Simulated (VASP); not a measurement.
# Dynamics of AlNi3 at finite temperature, part 2 of 3

Wanted: temperature, pressure and structure of AlNi3 along a short trajectory. The start is a computed cell from the Materials Project.

VASP 6.6.1; PBE, spin-polarised from a ferromagnetic start; plane waves and PAW (Ni, Al).

Still holding for the runs below: The magnetic state follows from one typed start and may not be the lowest.

So far. Step 2 (Relax the host): The run ended after 3 ionic steps, 0.032 eV below its first step, once forces and stress met EDIFFG = -0.02.

## (3) Molecular dynamics

System of this step: AlNi3. It takes space group Pm-3m (No. 221, cubic). Conventional cell: a = 3.564 Å, b = 3.564 Å, c = 3.564 Å, α = 90.00°, β = 90.00°, γ = 90.00°. Ni has 4 Al at 2.52 Å and 8 Ni at 2.52 Å nearest. Al has 12 Ni at 2.52 Å nearest. Farther neighbours are not listed.

Few k-points, a looser threshold and, at fixed cell, a modest cutoff make many steps affordable, at some cost in the accuracy of forces and more in that of pressure. The electronic smearing is set to the highest ionic temperature of the stage, and to no less than 300 K.

Contents of INCAR:

```
SYSTEM = AlNi3
PREC = Normal
ENCUT = 230
EDIFF = 1E-04
NELM = 120
ISMEAR = -1
SIGMA = 0.1379
LREAL = Auto
ALGO = Fast
GGA = PE
NBANDS = 156
ISPIN = 2
MAGMOM = 1 1 1 1 1 1 1 1 1 1 1 1 1 1 1 1 1 1 1 1 1 1 1 1 0 0 0 0 0 0 0 0
LASPH = .TRUE.
LMAXMIX = 4
LWAVE = .FALSE.
LCHARG = .FALSE.
KPAR = 4
IBRION = 0
NSW = 210
POTIM = 2
TEBEG = 1600
TEEND = 1600
ISYM = 0
ISIF = 2
NELMIN = 4
MAXMIX = 40
NBLOCK = 1
RANDOM_SEED = 954495 0 0
NWRITE = 1
MDALGO = 2
SMASS = 1
```

Contents of POSCAR:

```
AlNi3
1.0
    7.1280497996      0.0000000000      0.0000000000
    0.0000000000      7.1280497996      0.0000000000
    0.0000000000      0.0000000000      7.1280497996
Ni Al
24 8
Direct
    0.2500000000      0.2500000000      0.0000000000
    0.2500000000      0.2500000000      0.5000000000
    0.2500000000      0.7500000000      0.0000000000
    0.2500000000      0.7500000000      0.5000000000
    0.7500000000      0.2500000000      0.0000000000
    0.7500000000      0.2500000000      0.5000000000
    0.7500000000      0.7500000000      0.0000000000
    0.7500000000      0.7500000000      0.5000000000
    0.2500000000      0.0000000000      0.2500000000
    0.2500000000      0.0000000000      0.7500000000
    0.2500000000      0.5000000000      0.2500000000
    0.2500000000      0.5000000000      0.7500000000
    0.7500000000      0.0000000000      0.2500000000
    0.7500000000      0.0000000000      0.7500000000
    0.7500000000      0.5000000000      0.2500000000
    0.7500000000      0.5000000000      0.7500000000
    0.0000000000      0.2500000000      0.2500000000
    0.0000000000      0.2500000000      0.7500000000
    0.0000000000      0.7500000000      0.2500000000
    0.0000000000      0.7500000000      0.7500000000
    0.5000000000      0.2500000000      0.2500000000
    0.5000000000      0.2500000000      0.7500000000
    0.5000000000      0.7500000000      0.2500000000
    0.5000000000      0.7500000000      0.7500000000
    0.0000000000      0.0000000000      0.0000000000
    0.0000000000      0.0000000000      0.5000000000
    0.0000000000      0.5000000000      0.0000000000
    0.0000000000      0.5000000000      0.5000000000
    0.5000000000      0.0000000000      0.0000000000
    0.5000000000      0.0000000000      0.5000000000
    0.5000000000      0.5000000000      0.0000000000
    0.5000000000      0.5000000000      0.5000000000
```

Contents of KPOINTS:

```
Automatic mesh
0
Monkhorst-Pack
2 2 2
0 0 0
```

The projector-augmented-wave data sets are Ni and Al (PBE family, release 64).

On the command line:

```
$ mpirun -np 4 vasp_std
```

The log of the run:

```text
[banner, memory and clock lines left out]
running    4 mpi-ranks, on    1 nodes
 distrk:  each k-point on    1 cores,    4 groups
 distr:  one band on    1 cores,    1 groups

 POSCAR found type information on POSCAR NiAl
 POSCAR found :  2 types and      32 ions
 LDA part: xc-table for (Slater+PW92), standard interpolation
 POSCAR, INCAR and KPOINTS ok, starting setup
 FFT: planning ... GRIDC
 FFT: planning ... GRID_SOFT
 FFT: planning ... GRID
 WAVECAR not read
 prediction of wavefunctions initialized - no I/O
 entering main loop
       N       E                     dE             d eps       ncg     rms          rms(c)
DAV:   1     0.126335374480E+04    0.12634E+04   -0.65956E+04  2496   0.110E+03
DAV:   2    -0.885475046838E+02   -0.13519E+04   -0.12934E+04  2496   0.300E+02
DAV:   3    -0.203357510239E+03   -0.11481E+03   -0.10293E+03  2608   0.101E+02
DAV:   4    -0.207257366703E+03   -0.38999E+01   -0.38458E+01  2672   0.189E+01
DAV:   5    -0.207351647139E+03   -0.94280E-01   -0.94210E-01  2792   0.257E+00    0.580E+01
RMM:   6    -0.209671757383E+03   -0.23201E+01   -0.63056E+02  2496   0.967E+01    0.545E+01
RMM:   7    -0.172872284930E+03    0.36799E+02   -0.16817E+02  2496   0.539E+01    0.666E+00
RMM:   8    -0.173149442162E+03   -0.27716E+00   -0.20942E+00  2496   0.349E+00    0.476E+00
RMM:   9    -0.173528071301E+03   -0.37863E+00   -0.12113E+00  2496   0.389E+00    0.850E+00
RMM:  10    -0.173078467228E+03    0.44960E+00   -0.65811E-01  2496   0.314E+00    0.213E+00
RMM:  11    -0.173084248635E+03   -0.57814E-02   -0.18062E-01  2496   0.141E+00    0.211E+00
RMM:  12    -0.173061139953E+03    0.23109E-01   -0.56541E-02  2496   0.928E-01    0.900E-01
RMM:  13    -0.173058522376E+03    0.26176E-02   -0.15933E-02  2499   0.436E-01    0.618E-01
RMM:  14    -0.173059216956E+03   -0.69458E-03   -0.78450E-03  2497   0.314E-01    0.606E-01
RMM:  15    -0.173057133093E+03    0.20839E-02   -0.35345E-03  2496   0.224E-01    0.189E-01
RMM:  16    -0.173057258810E+03   -0.12572E-03   -0.13380E-03  2461   0.111E-01    0.172E-01
RMM:  17    -0.173057148000E+03    0.11081E-03   -0.48644E-04  1920   0.721E-02    0.795E-02
RMM:  18    -0.173057183438E+03   -0.35438E-04   -0.20715E-04  1421   0.434E-02
      1 T=  1600. E= -.16664585E+03 F= -.17305718E+03 E0= -.17211960E+03  EK= 0.64113E+01 SP= 0.00E+00 SK= 0.00E+00 mag=      0.040
 bond charge predicted
       N       E                     dE             d eps       ncg     rms          rms(c)
DAV:   1    -0.173009826376E+03    0.47322E-01   -0.31999E+01  2552   0.145E+01    0.727E-01
RMM:   2    -0.173052597287E+03   -0.42771E-01   -0.21845E-01  2496   0.196E+00    0.241E+00
RMM:   3    -0.173016092365E+03    0.36505E-01   -0.55225E-02  2496   0.916E-01    0.442E-01
RMM:   4    -0.173020773173E+03   -0.46808E-02   -0.18545E-02  2496   0.424E-01    0.101E+00
RMM:   5    -0.173013666332E+03    0.71068E-02   -0.11134E-02  2496   0.408E-01    0.197E-01
RMM:   6    -0.173014767161E+03   -0.11008E-02   -0.41054E-03  2496   0.211E-01    0.431E-01
RMM:   7    -0.173013430551E+03    0.13366E-02   -0.22014E-03  2496   0.186E-01    0.962E-02
RMM:   8    -0.173013455258E+03   -0.24707E-04   -0.39713E-04  1869   0.617E-02
      2 T=  1589. E= -.16664553E+03 F= -.17301346E+03 E0= -.17207573E+03  EK= 0.63679E+01 SP= -.75E-07 SK= 0.90E-13 mag=      0.006
[... from here on, the cycles between the ionic steps are left out ...]
      4 T=  1506. E= -.16664452E+03 F= -.17267266E+03 E0= -.17173358E+03  EK= 0.60330E+01 SP= -.50E-02 SK= 0.18E-03 mag=     -0.006
      7 T=  1262. E= -.16664183E+03 F= -.17162771E+03 E0= -.17068564E+03  EK= 0.50581E+01 SP= -.84E-01 SK= 0.12E-01 mag=      0.009
     10 T=   967. E= -.16664003E+03 F= -.17022625E+03 E0= -.16927973E+03  EK= 0.38758E+01 SP= -.40E+00 SK= 0.11E+00 mag=     -0.017
     13 T=   733. E= -.16663845E+03 F= -.16889236E+03 E0= -.16794110E+03  EK= 0.29361E+01 SP= -.12E+01 SK= 0.48E+00 mag=     -0.004
     16 T=   650. E= -.16663626E+03 F= -.16798848E+03 E0= -.16703341E+03  EK= 0.26049E+01 SP= -.25E+01 SK= 0.13E+01 mag=      0.001
     19 T=   773. E= -.16663345E+03 F= -.16760424E+03 E0= -.16664728E+03  EK= 0.30978E+01 SP= -.45E+01 SK= 0.24E+01 mag=      0.000
     22 T=  1117. E= -.16663069E+03 F= -.16747979E+03 E0= -.16652398E+03  EK= 0.44775E+01 SP= -.71E+01 SK= 0.35E+01 mag=      0.000
     25 T=  1655. E= -.16663091E+03 F= -.16713344E+03 E0= -.16618322E+03  EK= 0.66300E+01 SP= -.10E+02 SK= 0.39E+01 mag=     -0.001
     28 T=  2270. E= -.16663844E+03 F= -.16609306E+03 E0= -.16515337E+03  EK= 0.90950E+01 SP= -.13E+02 SK= 0.32E+01 mag=      0.001
     31 T=  2691. E= -.16665563E+03 F= -.16402990E+03 E0= -.16310449E+03  EK= 0.10783E+02 SP= -.15E+02 SK= 0.19E+01 mag=      0.005
     34 T=  2624. E= -.16665693E+03 F= -.16094887E+03 E0= -.16003636E+03  EK= 0.10514E+02 SP= -.17E+02 SK= 0.72E+00 mag=     -0.002
     37 T=  2289. E= -.16664157E+03 F= -.15812446E+03 E0= -.15721587E+03  EK= 0.91709E+01 SP= -.18E+02 SK= 0.20E+00 mag=     -0.006
     40 T=  2289. E= -.16664257E+03 F= -.15751509E+03 E0= -.15659748E+03  EK= 0.91720E+01 SP= -.18E+02 SK= 0.19E-01 mag=      0.009
     43 T=  2544. E= -.16665932E+03 F= -.15867202E+03 E0= -.15773849E+03  EK= 0.10193E+02 SP= -.18E+02 SK= 0.64E-01 mag=     -0.005
     46 T=  2457. E= -.16665413E+03 F= -.15947075E+03 E0= -.15852603E+03  EK= 0.98441E+01 SP= -.18E+02 SK= 0.49E+00 mag=      0.000
     49 T=  1951. E= -.16663554E+03 F= -.15923557E+03 E0= -.15829001E+03  EK= 0.78175E+01 SP= -.16E+02 SK= 0.10E+01 mag=      0.002
     52 T=  1443. E= -.16662776E+03 F= -.15882761E+03 E0= -.15788729E+03  EK= 0.57814E+01 SP= -.15E+02 SK= 0.11E+01 mag=     -0.001
     55 T=  1206. E= -.16662885E+03 F= -.15907320E+03 E0= -.15813915E+03  EK= 0.48330E+01 SP= -.13E+02 SK= 0.81E+00 mag=      0.000
     58 T=  1222. E= -.16663253E+03 F= -.16004403E+03 E0= -.15911560E+03  EK= 0.48956E+01 SP= -.12E+02 SK= 0.51E+00 mag=      0.000
     61 T=  1334. E= -.16663464E+03 F= -.16125271E+03 E0= -.16032980E+03  EK= 0.53447E+01 SP= -.11E+02 SK= 0.32E+00 mag=     -0.001
     64 T=  1405. E= -.16663380E+03 F= -.16219329E+03 E0= -.16127582E+03  EK= 0.56301E+01 SP= -.10E+02 SK= 0.21E+00 mag=      0.000
     67 T=  1399. E= -.16663068E+03 F= -.16271466E+03 E0= -.16180112E+03  EK= 0.56064E+01 SP= -.97E+01 SK= 0.14E+00 mag=     -0.000
     70 T=  1363. E= -.16662731E+03 F= -.16298320E+03 E0= -.16207067E+03  EK= 0.54624E+01 SP= -.92E+01 SK= 0.72E-01 mag=      0.000
     73 T=  1370. E= -.16662445E+03 F= -.16327746E+03 E0= -.16236240E+03  EK= 0.54882E+01 SP= -.89E+01 SK= 0.25E-01 mag=     -0.000
     76 T=  1474. E= -.16662310E+03 F= -.16384001E+03 E0= -.16291958E+03  EK= 0.59073E+01 SP= -.87E+01 SK= 0.49E-02 mag=     -0.000
     79 T=  1668. E= -.16662443E+03 F= -.16470010E+03 E0= -.16377318E+03  EK= 0.66842E+01 SP= -.86E+01 SK= 0.31E-02 mag=      0.000
     82 T=  1840. E= -.16662603E+03 F= -.16553764E+03 E0= -.16460526E+03  EK= 0.73732E+01 SP= -.85E+01 SK= 0.18E-01 mag=     -0.000
     85 T=  1871. E= -.16662416E+03 F= -.16600520E+03 E0= -.16507031E+03  EK= 0.74973E+01 SP= -.82E+01 SK= 0.69E-01 mag=      0.000
     88 T=  1765. E= -.16661993E+03 F= -.16612422E+03 E0= -.16518950E+03  EK= 0.70739E+01 SP= -.77E+01 SK= 0.14E+00 mag=     -0.000
     91 T=  1638. E= -.16661590E+03 F= -.16624335E+03 E0= -.16530909E+03  EK= 0.65647E+01 SP= -.71E+01 SK= 0.17E+00 mag=      0.000
     94 T=  1600. E= -.16661543E+03 F= -.16672222E+03 E0= -.16578713E+03  EK= 0.64105E+01 SP= -.65E+01 SK= 0.18E+00 mag=     -0.000
     97 T=  1660. E= -.16661662E+03 F= -.16761156E+03 E0= -.16667481E+03  EK= 0.66517E+01 SP= -.58E+01 SK= 0.19E+00 mag=     -0.000
    100 T=  1737. E= -.16661671E+03 F= -.16864563E+03 E0= -.16770687E+03  EK= 0.69598E+01 SP= -.52E+01 SK= 0.23E+00 mag=     -0.000
    103 T=  1741. E= -.16661538E+03 F= -.16950755E+03 E0= -.16856567E+03  EK= 0.69753E+01 SP= -.44E+01 SK= 0.30E+00 mag=      0.000
    106 T=  1637. E= -.16661332E+03 F= -.17001207E+03 E0= -.16906622E+03  EK= 0.65588E+01 SP= -.35E+01 SK= 0.36E+00 mag=     -0.000
    109 T=  1450. E= -.16661086E+03 F= -.17012469E+03 E0= -.16917508E+03  EK= 0.58101E+01 SP= -.26E+01 SK= 0.33E+00 mag=      0.000
    112 T=  1243. E= -.16660926E+03 F= -.16995810E+03 E0= -.16900638E+03  EK= 0.49819E+01 SP= -.18E+01 SK= 0.21E+00 mag=     -0.000
    115 T=  1078. E= -.16660854E+03 F= -.16968852E+03 E0= -.16873686E+03  EK= 0.43214E+01 SP= -.13E+01 SK= 0.62E-01 mag=      0.000
    118 T=   992. E= -.16660806E+03 F= -.16945904E+03 E0= -.16850908E+03  EK= 0.39764E+01 SP= -.11E+01 SK= 0.33E-03 mag=     -0.000
    121 T=   997. E= -.16660762E+03 F= -.16932859E+03 E0= -.16838094E+03  EK= 0.39964E+01 SP= -.14E+01 SK= 0.93E-01 mag=      0.000
    124 T=  1088. E= -.16660731E+03 F= -.16926196E+03 E0= -.16831652E+03  EK= 0.43595E+01 SP= -.20E+01 SK= 0.32E+00 mag=     -0.000
    127 T=  1248. E= -.16660693E+03 F= -.16916226E+03 E0= -.16821899E+03  EK= 0.50009E+01 SP= -.30E+01 SK= 0.60E+00 mag=      0.000
    130 T=  1456. E= -.16660659E+03 F= -.16893072E+03 E0= -.16798999E+03  EK= 0.58333E+01 SP= -.43E+01 SK= 0.79E+00 mag=     -0.001
    133 T=  1688. E= -.16660666E+03 F= -.16852880E+03 E0= -.16759102E+03  EK= 0.67658E+01 SP= -.57E+01 SK= 0.82E+00 mag=      0.002
    136 T=  1902. E= -.16660881E+03 F= -.16793158E+03 E0= -.16699623E+03  EK= 0.76233E+01 SP= -.70E+01 SK= 0.65E+00 mag=     -0.002
    139 T=  2010. E= -.16661152E+03 F= -.16702939E+03 E0= -.16609498E+03  EK= 0.80562E+01 SP= -.80E+01 SK= 0.40E+00 mag=      0.001
    142 T=  1941. E= -.16661079E+03 F= -.16574669E+03 E0= -.16481040E+03  EK= 0.77790E+01 SP= -.88E+01 SK= 0.20E+00 mag=     -0.001
    145 T=  1766. E= -.16660634E+03 F= -.16438003E+03 E0= -.16343969E+03  EK= 0.70784E+01 SP= -.94E+01 SK= 0.11E+00 mag=     -0.000
    148 T=  1675. E= -.16660369E+03 F= -.16353920E+03 E0= -.16259423E+03  EK= 0.67134E+01 SP= -.99E+01 SK= 0.74E-01 mag=     -0.000
    151 T=  1743. E= -.16660650E+03 F= -.16341290E+03 E0= -.16246551E+03  EK= 0.69846E+01 SP= -.10E+02 SK= 0.50E-01 mag=      0.001
    154 T=  1864. E= -.16660799E+03 F= -.16359595E+03 E0= -.16265067E+03  EK= 0.74701E+01 SP= -.10E+02 SK= 0.16E-01 mag=      0.000
    157 T=  1926. E= -.16660763E+03 F= -.16374297E+03 E0= -.16280355E+03  EK= 0.77169E+01 SP= -.11E+02 SK= 0.35E-03 mag=      0.000
    160 T=  1873. E= -.16660600E+03 F= -.16369999E+03 E0= -.16276764E+03  EK= 0.75063E+01 SP= -.10E+02 SK= 0.28E-01 mag=      0.000
    163 T=  1716. E= -.16660288E+03 F= -.16344009E+03 E0= -.16251445E+03  EK= 0.68771E+01 SP= -.10E+02 SK= 0.69E-01 mag=     -0.000
    166 T=  1528. E= -.16660030E+03 F= -.16310469E+03 E0= -.16218452E+03  EK= 0.61244E+01 SP= -.97E+01 SK= 0.76E-01 mag=      0.000
    169 T=  1398. E= -.16659808E+03 F= -.16291872E+03 E0= -.16200201E+03  EK= 0.56036E+01 SP= -.93E+01 SK= 0.43E-01 mag=      0.000
    172 T=  1394. E= -.16659705E+03 F= -.16310525E+03 E0= -.16218912E+03  EK= 0.55853E+01 SP= -.91E+01 SK= 0.12E-01 mag=     -0.000
    175 T=  1518. E= -.16659787E+03 F= -.16369518E+03 E0= -.16277631E+03  EK= 0.60818E+01 SP= -.90E+01 SK= 0.14E-02 mag=     -0.000
    178 T=  1675. E= -.16659876E+03 F= -.16437698E+03 E0= -.16345237E+03  EK= 0.67132E+01 SP= -.89E+01 SK= 0.15E-02 mag=      0.000
    181 T=  1768. E= -.16659736E+03 F= -.16485789E+03 E0= -.16392690E+03  EK= 0.70857E+01 SP= -.88E+01 SK= 0.10E-01 mag=      0.000
    184 T=  1772. E= -.16659540E+03 F= -.16511013E+03 E0= -.16417436E+03  EK= 0.70990E+01 SP= -.86E+01 SK= 0.35E-01 mag=     -0.000
    187 T=  1717. E= -.16659318E+03 F= -.16525640E+03 E0= -.16431914E+03  EK= 0.68798E+01 SP= -.83E+01 SK= 0.66E-01 mag=      0.000
    190 T=  1646. E= -.16659108E+03 F= -.16541226E+03 E0= -.16447591E+03  EK= 0.65959E+01 SP= -.79E+01 SK= 0.88E-01 mag=     -0.000
    193 T=  1593. E= -.16658883E+03 F= -.16565866E+03 E0= -.16472395E+03  EK= 0.63833E+01 SP= -.74E+01 SK= 0.94E-01 mag=     -0.000
    196 T=  1585. E= -.16658703E+03 F= -.16607738E+03 E0= -.16514384E+03  EK= 0.63518E+01 SP= -.70E+01 SK= 0.90E-01 mag=     -0.000
    199 T=  1631. E= -.16658597E+03 F= -.16671337E+03 E0= -.16578049E+03  EK= 0.65363E+01 SP= -.65E+01 SK= 0.92E-01 mag=      0.000
    202 T=  1706. E= -.16658563E+03 F= -.16751005E+03 E0= -.16657765E+03  EK= 0.68357E+01 SP= -.60E+01 SK= 0.11E+00 mag=     -0.000
    205 T=  1757. E= -.16658562E+03 F= -.16831323E+03 E0= -.16738134E+03  EK= 0.70392E+01 SP= -.55E+01 SK= 0.16E+00 mag=      0.000
    208 T=  1724. E= -.16658419E+03 F= -.16890370E+03 E0= -.16797192E+03  EK= 0.69095E+01 SP= -.48E+01 SK= 0.22E+00 mag=     -0.000
    209 T=  1690. E= -.16658333E+03 F= -.16902544E+03 E0= -.16809370E+03  EK= 0.67739E+01 SP= -.46E+01 SK= 0.24E+00 mag=      0.000
 bond charge predicted
 prediction of wavefunctions
       N       E                     dE             d eps       ncg     rms          rms(c)
DAV:   1    -0.169107176703E+03   -0.81747E-01   -0.15985E-02  4720   0.225E+00    0.617E-02
RMM:   2    -0.169107573061E+03   -0.39636E-03   -0.36206E-03  2496   0.215E-01    0.674E-02
RMM:   3    -0.169107596854E+03   -0.23793E-04   -0.52134E-04  2191   0.776E-02    0.226E-02
RMM:   4    -0.169107607592E+03   -0.10739E-04   -0.12788E-04  1335   0.359E-02
    210 T=  1646. E= -.16658235E+03 F= -.16910761E+03 E0= -.16817584E+03  EK= 0.65973E+01 SP= -.43E+01 SK= 0.25E+00 mag=      0.000
 bond charge predicted
 prediction of wavefunctions
 wavefunctions rotated
```

Elapsed: 1.7 h, on 4 MPI ranks of AMD EPYC 7R43, shared host; peak memory 1.6 GiB.

(Continued in part 3 of 3.)

[Lines on the potential files, build, host, timing and source positions are cut from VASP's logs without a mark.]

[Logs are printed without paths, hosts, clocks, repeated set-up lines and the standing remarks that a program may print on its own settings, such as how far it seeks lower states.]

[Hosts, paths, dates, database ids (printed as entryN), source tags and the programs' standing remarks are cut or masked in the printed files.]

[Runs that stopped without an error message from VASP are left out.]
